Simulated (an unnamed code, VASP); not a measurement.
# BaF2 (Frankdicksonite) in two plane-wave programs, part 2 of 2

Aim: how closely do two programs agree when they are given the same cell, functional and k mesh? The cell is taken from a series of VASP runs on this material, whose earlier steps may have relaxed, scaled or displaced it; both programs get it as it stands.

VASP 6.6.1 and the unnamed code.

So far. Step 4 (Comparison): A further unnamed-code single point at VASP's end cell gives -1.30 GPa where VASP has -0.03 GPa.

## (5) the unnamed code: relaxation of cell and atoms, HSE06

Level of this step: the unnamed code beside VASP: Kohn-Sham DFT, plane waves, HSE06 (unnamed code).

The relaxed volume is the usual yardstick between codes: its relative difference is about their pressure difference at one cell divided by the bulk modulus. The cell compared in this pair holds 61.37 Å³, against 57.80 Å³ for the pair before.

The cell is taken from a series of VASP runs on this material, whose earlier steps may have relaxed, scaled or displaced it; both programs get it as it stands.

Contents of input.yaml:

```yaml
crystal:
  lattice:
    - [0.0, 3.1307455606, 3.1307455606]
    - [3.1307455606, 0.0, 3.1307455606]
    - [3.1307455606, 3.1307455606, 0.0]
  atoms:
    - { symbol: Ba, position: [0.0, 0.0, 0.0] }
    - { symbol: F, position: [0.75, 0.75, 0.75] }
    - { symbol: F, position: [0.25, 0.25, 0.25] }
hamiltonian:
  xc: { exchange: pbe, correlation: pbe, exx: { coeff: 0.25, omega: 0.2 } }
  pseudopotentials: { kind: paw }
kpoints:
  mp_grid: { grid: [4, 4, 4] }
scf:
  occupations: { method: gaussian, width: 0.03 }
relax:
  f_tol: 0.01
  max_steps: 60
  cell: { stress_tol: 0.05 }
output:
  forces: true
  stress: true
```

Launch:

```bash
$ dft run input.yaml --threads 4 --pin off --max-ram 9216MiB --backend cpu --events-out ev --progress --plain --runs-dir out
```

Numbers of over 12 decimals in the logs are rounded to 6 here.

Log:

```text
[...]
Crystal: 3 atoms, lattice volume = 61.372 Å³
Basis set: ecut = 420 eV, 1243 PW (Γ), exchange–correlation on 60×60×60 points (8 copies of the dense FFT grid, shifted against one another)
Bands: 16, of which v1, the nominal top of the filled ones, is band 12 counted from 1 (11 counted from 0)
Symmetry: 48 space group operations
[...]
k-points: 8 of 64
[...]
guard bands above this table: 2 of the run's 16 bands. The solve was not asked for them (output.publish_guard_bands: true or output.eigenvalues: true publishes all)
--- Relaxed structure (5 steps of the walk, 4 accepted, 2 SCFs on fresh bases) ---
[...]
cell:  # Å, volume = 59.8025 Å³
    - [0, 3.103820, 3.103820]
    - [3.103820, 0, 3.103820]
    - [3.103820, 3.103820, 0]
  atoms:
    - { symbol: Ba, position: [0, 0, 0] }
    - { symbol: F, position: [0.750000, 0.750000, 0.750000] }
    - { symbol: F, position: [0.25, 0.25, 0.25] }
[key lines of the parts left out:]
Free energy (F): -7576.963258 eV
Fermi energy:    5.920200 eV
P = ⅓ Tr σ = -0.0056 GPa (-0.056 kbar)
```

Run time: 32 s. Hardware: 4 threads of Arm Neoverse V1, shared host; peak memory 0.79 GiB.

## (6) VASP: relaxation of cell and atoms, HSE06

The same cell, functional, mesh and smearing now go to VASP, with its own data sets and cutoff.

The run reads the wave functions of an earlier VASP run, which isn't shown here.

Contents of INCAR:

```
SYSTEM = BaF2
PREC = Accurate
ENCUT = 520
EDIFF = 1E-06
NELM = 100
ISMEAR = 0
SIGMA = 0.03
LREAL = .FALSE.
ALGO = Normal
LHFCALC = .TRUE.
AEXX = 0.25
GGA = PE
HFSCREEN = 0.2
LASPH = .TRUE.
NBANDS = 18
PRECFOCK = Fast
LORBIT = 11
LWAVE = .FALSE.
LCHARG = .FALSE.
KPAR = 4
IBRION = 2
NSW = 50
ISIF = 3
EDIFFG = -0.006
```

Contents of POSCAR:

```
BaF2
1.0
    0.0000000000      3.1307455606      3.1307455606
    3.1307455606      0.0000000000      3.1307455606
    3.1307455606      3.1307455606      0.0000000000
Ba F
1 2
Direct
    0.0000000000      0.0000000000      0.0000000000
    0.7500000000      0.7500000000      0.7500000000
    0.2500000000      0.2500000000      0.2500000000
```

Contents of KPOINTS:

```
Automatic mesh
0
Gamma
4 4 4
0 0 0
```

The projector-augmented-wave data sets are Ba_sv and F (PBE family, release 64).

Launch:

```bash
$ mpirun -np 4 vasp_std
```

Log:

```text
[banner, memory and clock lines left out]
running    4 mpi-ranks, on    1 nodes
[...]
LDA part: xc-table for (Slater+PW92), standard interpolation
 found WAVECAR, reading the header
 POSCAR, INCAR and KPOINTS ok, starting setup
[...]
reading WAVECAR
 the WAVECAR file was read successfully
 initial charge from wavefunction
 entering main loop
       N       E                     dE             d eps       ncg     rms          rms(c)
DAV:   1    -0.204519101089E+02   -0.20452E+02   -0.80351E-01   348   0.671E+00    0.137E+00
DAV:   2    -0.204078248333E+02    0.44085E-01   -0.12480E-01   300   0.299E+00    0.420E-01
DAV:   3    -0.204081331282E+02   -0.30829E-03   -0.37621E-02   326   0.138E+00    0.347E-01
DAV:   4    -0.204080851970E+02    0.47931E-04   -0.13902E-03   384   0.312E-01    0.193E-01
DAV:   5    -0.204078151061E+02    0.27009E-03   -0.82295E-04   296   0.249E-01    0.790E-02
DAV:   6    -0.204077892274E+02    0.25879E-04   -0.54038E-05   296   0.773E-02    0.440E-02
DAV:   7    -0.204077734173E+02    0.15810E-04   -0.17991E-05   322   0.380E-02    0.284E-02
DAV:   8    -0.204077723239E+02    0.10934E-05   -0.72338E-06   298   0.252E-02    0.183E-02
DAV:   9    -0.204077731204E+02   -0.79646E-06   -0.17021E-06   244   0.149E-02
   1 F= -.20407773E+02 E0= -.20407773E+02  d E =-.204078E+02
[...]
N       E                     dE             d eps       ncg     rms          rms(c)
DAV:   1    -0.204258150737E+02   -0.18043E-01   -0.43110E-01   292   0.574E+00    0.106E+00
DAV:   2    -0.204101377043E+02    0.15677E-01   -0.29770E-02   300   0.135E+00    0.342E-01
DAV:   3    -0.204091634917E+02    0.97421E-03   -0.11642E-02   292   0.785E-01    0.116E-01
DAV:   4    -0.204087787111E+02    0.38478E-03   -0.10267E-03   406   0.233E-01    0.529E-02
[...]
DAV:   9    -0.204087361762E+02   -0.24429E-05   -0.43100E-07   176   0.542E-03    0.451E-03
DAV:  10    -0.204087374286E+02   -0.12524E-05   -0.29437E-07   158   0.427E-03    0.296E-03
DAV:  11    -0.204087381005E+02   -0.67196E-06   -0.12764E-07   150   0.255E-03
   2 F= -.20408738E+02 E0= -.20408738E+02  d E =-.964980E-03
 trial-energy change:   -0.000965  1 .order   -0.000983   -0.002131    0.000165
 step:   0.9249(harm=  0.9282)  dis= 0.00000  next Energy=   -20.408744 (dE=-0.971E-03)
 reached required accuracy - stopping structural energy minimisation
```

Parts of OUTCAR (step 6):

```text
  Total        0.0162509      0.0162509      0.0162509      0.0000000     -0.0000000      0.0000000
  in kB        0.4285740      0.4285740      0.4285740      0.0000000     -0.0000000      0.0000000
  external PRESSURE =       0.4285740 kB  Pullay stress =       0.0000000 kB

 POSITION                                       TOTAL-FORCE (eV/Angst)
 -----------------------------------------------------------------------------------
      3.12016      0.00000      3.12016         0.000000     -0.000000      0.000000
      4.68025      4.68025      4.68025        -0.000000     -0.000000     -0.000000
      1.56008      1.56008      1.56008         0.000000      0.000000     -0.000000
 -----------------------------------------------------------------------------------
    total drift:                               -0.000000     -0.000000     -0.000000

  FREE ENERGIE OF THE ION-ELECTRON SYSTEM (eV)
  ---------------------------------------------------
  free  energy   TOTEN  =       -20.4087381005 eV

  energy  without entropy=      -20.4087381005  energy(sigma->0) =      -20.40873810

[... 1 part as in an earlier step ...]

[... 3 further parts left out ...]
[key lines of the parts left out:]
E-fermi :  -3.4630
```

## (7) Side by side

What differs besides the data sets and the points named for the pairs above, as far as they apply: exact exchange at q = 0 is treated differently, which shows on coarse meshes; VASP keeps PBE cores, the unnamed code makes them for the functional; VASP takes a coarser grid for exact exchange (PRECFOCK = Fast). Total energies have different zeros and are not compared.

The two programs side by side:

| quantity | unnamed code | VASP | difference |
| --- | --- | --- | --- |
| volume (Å³) | 59.80 | 60.75 | -1.56 % |
| edge a after relaxation, in the typed setting (Å) | 4.389 | 4.413 | -0.52 % |

The walks stopped with -0.01 GPa left in the unnamed code and 0.04 GPa in VASP; each walk ends within a tolerance, so the volume difference is uncertain by about these residues over the bulk modulus, most in soft cells.

A further unnamed-code single point at VASP's end cell gives -0.88 GPa where VASP has 0.04 GPa.

## (8) Outcome

```
difference in volume (relaxation of cell and atoms, PBEsol with D3(BJ)) : -2.1 %
difference in volume (relaxation of cell and atoms, HSE06)              : -1.6 %
```

In words: The difference in volume is -2.1 % (relaxation of cell and atoms, PBEsol with D3(BJ)), beyond the 1.2 % picked in this series as the mark of a large difference, as far as the stopping tolerances let one tell. A pressure difference of -1.28 GPa at VASP's end cell goes with -2.1 % of volume. A pressure difference of -0.92 GPa at VASP's end cell goes with -1.6 % of volume. Such differences can come from data sets, numerical settings and the points named under the comparisons, not from the functional's error against experiment.

[Lines on the potential files, build, host, timing and source positions are cut from VASP's logs without a mark.]

[Logs are printed without paths, hosts, clocks, repeated set-up lines and the standing remarks that a program may print on its own settings, such as how far it seeks lower states.]

[Hosts, paths, dates, database ids (printed as entryN), source tags and the programs' standing remarks are cut or masked in the printed files.]
